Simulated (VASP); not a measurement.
# LiZn3 (Fm-3m) in VASP: further runs, part 2 of 2

VASP 6.6.1. Earlier steps stand in the parts before.

**3. Relaxation of cell and atoms, PBEsol**

This run uses another cell than the first one, of 13.65 Å³/atom.

Contents of INCAR:

```
SYSTEM = LiZn3
PREC = Accurate
ENCUT = 600
EDIFF = 1E-6
ISMEAR = 0
SIGMA = 0.02
LREAL = .False.
LASPH = .True.
NELM = 60
ALGO = Normal
ISIF = 3
LWAVE = .False.
LCHARG = .False.
GGA = PS
IBRION = 2
NSW = 80
EDIFFG = -0.02
```

Contents of KPOINTS:

```
Automatic mesh
0
Gamma
  13 13 13
  0 0 0
```

Contents of POSCAR:

```
LiZn3
1.0
    4.2583540000      0.0000000000      0.0000000000
    2.1291770000      3.6878427423      0.0000000000
    2.1291770000      1.2292809141      3.4769314814
Li Zn
1 3
Direct
    0.0000000000      0.0000000000      0.0000000000
    0.2500000000      0.2500000000      0.2500000000
    0.7500000000      0.7500000000      0.7500000000
    0.5000000000      0.5000000000      0.5000000000
```

Potentials or basis: VASP PAW PBE potentials, release 64 (Li_sv, Zn).

Command:

```console
cat potpaw_PBE.64/Li_sv/POTCAR potpaw_PBE.64/Zn/POTCAR > POTCAR
mpirun -np 1 vasp_std > vasp.out
```

OUTCAR:

```text
SYSTEM = LiZn3
   PREC = Accurate
   ENCUT = 600
   EDIFF = 1E-6
   ISMEAR = 0
   LREAL = .False.
   LASPH = .True.
   NELM = 60
   ISIF = 3
   GGA = PS
   IBRION = 2
   NSW = 80
   EDIFFG = -0.02

 ion  position               nearest neighbor table
   1  0.000  0.000  0.000-   3 2.61   2 2.61   2 2.61   3 2.61   3 2.61   2 2.61   3 2.61   2 2.61

   2  0.250  0.250  0.250-   1 2.61   4 2.61   1 2.61   4 2.61   1 2.61   4 2.61   1 2.61   4 2.61
                             3 3.01   3 3.01   3 3.01   3 3.01   3 3.01   3 3.01
   3  0.750  0.750  0.750-   4 2.61   1 2.61   1 2.61   4 2.61   4 2.61   1 2.61   4 2.61   1 2.61
                             2 3.01   2 3.01   2 3.01   2 3.01   2 3.01   2 3.01
   4  0.500  0.500  0.500-   2 2.61   3 2.61   2 2.61   3 2.61   2 2.61   3 2.61   2 2.61   3 2.61

  LATTYP: Found a face centered cubic cell.
 ALAT       =     6.0222219802

  Lattice vectors:

 A1 = (   4.2583540000,   0.0000000000,   0.0000000000)
 A2 = (   2.1291770000,   3.6878427423,   0.0000000000)
 A3 = (   2.1291770000,   1.2292809141,   3.4769314814)

Analysis of symmetry for initial positions (statically):
=====================================================================
 Subroutine PRICEL returns:
 Original cell was already a primitive cell.

 Routine SETGRP: Setting up the symmetry group for a
 face centered cubic supercell.

 Subroutine GETGRP returns: Found 48 space group operations
 (whereof 48 operations were pure point group operations)
 out of a pool of 48 trial point group operations.

The static configuration has the point symmetry O_h .

Analysis of symmetry for dynamics (positions and initial velocities):
=====================================================================
 Subroutine PRICEL returns:
 Original cell was already a primitive cell.

 Routine SETGRP: Setting up the symmetry group for a
 face centered cubic supercell.

 Subroutine GETGRP returns: Found 48 space group operations
 (whereof 48 operations were pure point group operations)
 out of a pool of 48 trial point group operations.

The dynamic configuration has the point symmetry O_h .

 Subroutine INISYM returns: Found 48 space group operations
 (whereof 48 operations are pure point group operations),
 and found     1 'primitive' translations

----------------------------------------------------------------------------------------

                                     Primitive cell

  volume of cell :      54.6022

  direct lattice vectors                    reciprocal lattice vectors
     4.258354000  0.000000000  0.000000000     0.234832520 -0.135580619 -0.095869975
     2.129177000  3.687842742  0.000000000     0.000000000  0.271161237 -0.095869975
     2.129177000  1.229280914  3.476931481     0.000000000  0.000000000  0.287609924

  length of vectors
     4.258354000  4.258354000  4.258354000     0.287609924  0.287609924  0.287609924

  position of ions in fractional coordinates (direct lattice)
     0.000000000  0.000000000  0.000000000
     0.250000000  0.250000000  0.250000000
     0.750000000  0.750000000  0.750000000
     0.500000000  0.500000000  0.500000000

  ion indices of the primitive-cell ions
   primitive index   ion index
                 1           1
                 2           2
                 3           3
                 4           4

[... 53 lines left out ...]
   k-points           NKPTS =     84   k-points in BZ     NKDIM =     84   number of bands    NBANDS=     23
   number of dos      NEDOS =    301   number of ions     NIONS =      4
   total plane-waves  NPLWV =  46656
   dimension x,y,z NGX =    36 NGY =   36 NGZ =   36
   dimension x,y,z NGXF=    72 NGYF=   72 NGZF=   72
   ions per type =               1   3
   NGX,Y,Z   is equivalent  to a cutoff of  14.05, 14.05, 14.05 a.u.
   NGXF,Y,Z  is equivalent  to a cutoff of  28.11, 28.11, 28.11 a.u.
 SYSTEM =  LiZn3
   PREC   = accura    normal or accurate (medium, high low for compatibility)
   ISTART =      0    job   : 0-new  1-cont  2-samecut
   ICHARG =      2    charge: 1-file 2-atom 10-const
   ISPIN  =      1    spin polarized calculation?
   LNONCOLLINEAR =      F non collinear calculations
   LSORBIT =      F    spin-orbit coupling
   LASPH  =      T    aspherical Exc in radial PAW
   ENCUT  =  600.0 eV  44.10 Ry    6.64 a.u.   8.50  8.50  8.50*2*pi/ulx,y,z
   NELM   =     60;   NELMIN=  2; NELMDL= -5     # of ELM steps
   EDIFF  = 0.1E-05   stopping-criterion for ELM
   LREAL  =      F    real-space projection
   EDIFFG = -.2E-01   stopping-criterion for IOM
   NSW    =     80    number of steps for IOM
   IBRION =      2    ionic relax: 0-MD 1-quasi-New 2-CG
   NFREE  =      1    steps in history (QN), initial steepest desc. (CG)
   ISIF   =      3    stress and relaxation
   ISYM   =      2    0-nonsym 1-usesym 2-fastsym
   POTIM  = 0.5000    time-step for ionic-motion
   TEBEG  =    0.0;   TEEND  =   0.0 temperature during run
   PSTRESS=    0.0 pullay stress
   NELECT =      39.0000    total number of electrons
   NUPDOWN=      -1.0000    fix difference up-down
   EMIN   =  10.00;   EMAX   =-10.00  energy-range for DOS
   EFERMI =   0.00;   METHOD = LEGACY
   ISMEAR =     0;   SIGMA  =   0.02  broadening in eV -4-tet -1-fermi 0-gaus
   EFERMI_NEDOS =   21; number of points for ismear=-14 and -15
   IALGO  =     38    algorithm
   IMIX   =      4    mixing-type and parameters
     AMIX     =   0.40;   BMIX     =  1.00
     AMIX_MAG =   1.60;   BMIX_MAG =  1.00
  volume/ion in A,a.u.               =      13.65        92.12
  Fermi-wavevector in a.u.,A,eV,Ry     =   1.463388  2.765403 29.136952  2.141506
  Thomas-Fermi vector in A             =   2.579489
   LORBIT       =      0    0 simple, 1 ext, 2 COOP (PROOUT), +10 PAW based schemes
   GGA     = PS    functional components
   LHFCALC =     F    Hartree Fock is set to
   AEXX    =    0.0000 exact exchange contribution
   IVDW    =     0    specifies the selected vdW correction
   LEPSILON=     F    determine dielectric tensor
   LRPA    =     F    only Hartree local field effects (RPA)
 conjugate gradient relaxation of ions
 non-spin polarized calculation
 Gauss-broadening in eV      SIGMA  =   0.02
  energy-cutoff  :      600.00
  volume of cell :       54.60
 maximum number of plane-waves:      1842
 NGX is ok and might be reduce to    36
   NGX = 17   NGY = 17   NGZ = 17

--------------------------------------- Ionic step        1  -------------------------------------------

 number of electron      38.9999963 magnetization

 Free energy of the ion-electron system (eV)
  ---------------------------------------------------
  ext. energy  EPLUGINS =         0.00000000
  ---------------------------------------------------
  free energy    TOTEN  =        -7.36374777 eV

  energy without entropy =       -7.36345886  energy(sigma->0) =       -7.36360331

------------------------ aborting loop because EDIFF is reached ----------------------------------------

  FORCE on cell =-STRESS in cart. coord.  units (eV):
  Direction    XX          YY          ZZ          XY          YZ          ZX
  --------------------------------------------------------------------------------------
  -------------------------------------------------------------------------------------
  Total       -0.1405437     -0.1405437     -0.1405437     -0.0000000      0.0000000      0.0000000
  in kB       -4.1239325     -4.1239325     -4.1239325     -0.0000000      0.0000000      0.0000000
  external PRESSURE =      -4.1239325 kB  Pullay stress =       0.0000000 kB
[... 139 lines left out ...]
--------------------------------------- Ionic step        5  -------------------------------------------

 number of electron      38.9999964 magnetization

 Free energy of the ion-electron system (eV)
  ---------------------------------------------------
  ext. energy  EPLUGINS =         0.00000000
  ---------------------------------------------------
  free energy    TOTEN  =        -7.36466284 eV

  energy without entropy =       -7.36434004  energy(sigma->0) =       -7.36450144

 E-fermi :   3.1496     XC(G=0): -11.3304

 val. band max:        3.1295535929   @ k =  -0.3077   0.0769   0.0000
 cond. band min:       3.1502567951   @ k =  -0.3846   0.0769   0.0000
 fundamental gap:      0.0207032022
 Fermi energy:         3.1496106630

 k-point     1 :       0.0000    0.0000    0.0000
  band No.  band energies     occupation
      1     -42.2978      2.00000
      2      -6.6588      2.00000
      3      -5.0433      2.00000
      4      -5.0433      2.00000
      5      -4.7507      2.00000
      6      -4.7507      2.00000
[... 613 lines left out ...]
     22       7.4942      0.00000
     23       7.8807      0.00000

 [... further k-points ...]

------------------------ aborting loop because EDIFF is reached ----------------------------------------

  FORCE on cell =-STRESS in cart. coord.  units (eV):
  Direction    XX          YY          ZZ          XY          YZ          ZX
  --------------------------------------------------------------------------------------
  -------------------------------------------------------------------------------------
  Total        0.0375874      0.0375874      0.0375874      0.0000000      0.0000000     -0.0000000
  in kB        1.1108322      1.1108322      1.1108322      0.0000000      0.0000000     -0.0000000
  external PRESSURE =       1.1108322 kB  Pullay stress =       0.0000000 kB
[... 19 lines left out ...]
  FREE ENERGIE OF THE ION-ELECTRON SYSTEM (eV)
  ---------------------------------------------------
  free  energy   TOTEN  =        -7.3646628394 eV

  energy  without entropy=       -7.3643400408  energy(sigma->0) =       -7.36450144

 reached required accuracy - stopping structural energy minimisation
```

OSZICAR:

```text
N       E                     dE             d eps       ncg     rms          rms(c)
DAV:   1     0.211837103802E+03    0.21184E+03   -0.20655E+04  3864   0.274E+03
[... 48 lines left out ...]
       N       E                     dE             d eps       ncg     rms          rms(c)
DAV:   1    -0.736702436954E+01   -0.23233E-02   -0.28739E-02  3892   0.284E+00    0.346E-01
DAV:   2    -0.736493940604E+01    0.20850E-02   -0.97837E-03  4116   0.188E+00    0.114E-01
DAV:   3    -0.736474632437E+01    0.19308E-03   -0.24533E-04  4361   0.448E-01    0.632E-02
DAV:   4    -0.736466736355E+01    0.78961E-04   -0.93146E-05  4697   0.389E-01    0.182E-02
DAV:   5    -0.736466242938E+01    0.49342E-05   -0.22307E-05  5417   0.168E-01    0.558E-03
DAV:   6    -0.736466283943E+01   -0.41006E-06   -0.49442E-06  3710   0.231E-02
   5 F= -.73646628E+01 E0= -.73645014E+01  d E =-.915073E-03
```

It took 6.9 min on 1 thread of Intel Xeon 6975P-C (Granite Rapids), shared host; peak memory 0.28 GiB.

What came out:

```
Free energy                           : -7.3647 eV
Relaxed volume                        : 13.55 Å³/atom
Relaxed cell                          : a = 4.248 Å, b = 4.248 Å, c = 4.248 Å, α = 60.00°, β = 60.00°, γ = 60.00°
Space group after relaxing (to 0.1 Å) : Fm-3m (No. 225)
Energy gained by relaxing             : 0.2 meV/atom
Ionic steps                           : 5
Pressure after relaxing               : 0.1 GPa
Band gap on the k mesh                : zero (an odd number of electrons rules out a gap without spin polarisation)
```

The path:
```tsv
step	energy change (eV)	largest force (eV/Å)	pressure (GPa)	volume (Å³)
1	0.0000	0.0000	-0.41	54.60
2	-0.0008	0.0000	-0.44	54.33
3	-0.0008	0.0000	0.37	53.91
4	-0.0010	0.0000	0.26	54.10
5	-0.0009	0.0000	0.11	54.21
```

Final structure:
```yaml
crystal:
  lattice:
    - [4.24821, 0.00000, 0.00000]
    - [2.12411, 3.67906, 0.00000]
    - [2.12411, 1.22635, 3.46865]
  atoms:
    - { symbol: Li, position: [0.00000, 0.00000, 0.00000] }
    - { symbol: Zn, position: [0.25000, 0.25000, 0.25000] }
    - { symbol: Zn, position: [0.75000, 0.75000, 0.75000] }
    - { symbol: Zn, position: [0.50000, 0.50000, 0.50000] }
```

Levels at points of the mesh, in eV from the Fermi level:
```tsv
k point	band 18	band 19	band 20	band 21	band 22	band 23
(0.00, 0.00, 0.00)	2.56	2.56	2.56	3.18	3.36	3.36
```

Caveat: the cutoff is under 1.25 times the usual one of these potentials, so pressure, stress and relaxed cells hold a basis-set (Pulay) error; the PAW data sets were made with another functional, which shifts forces and pressure a little.

The gap in the log of VASP goes by the Fermi energy; the results here count the filled bands.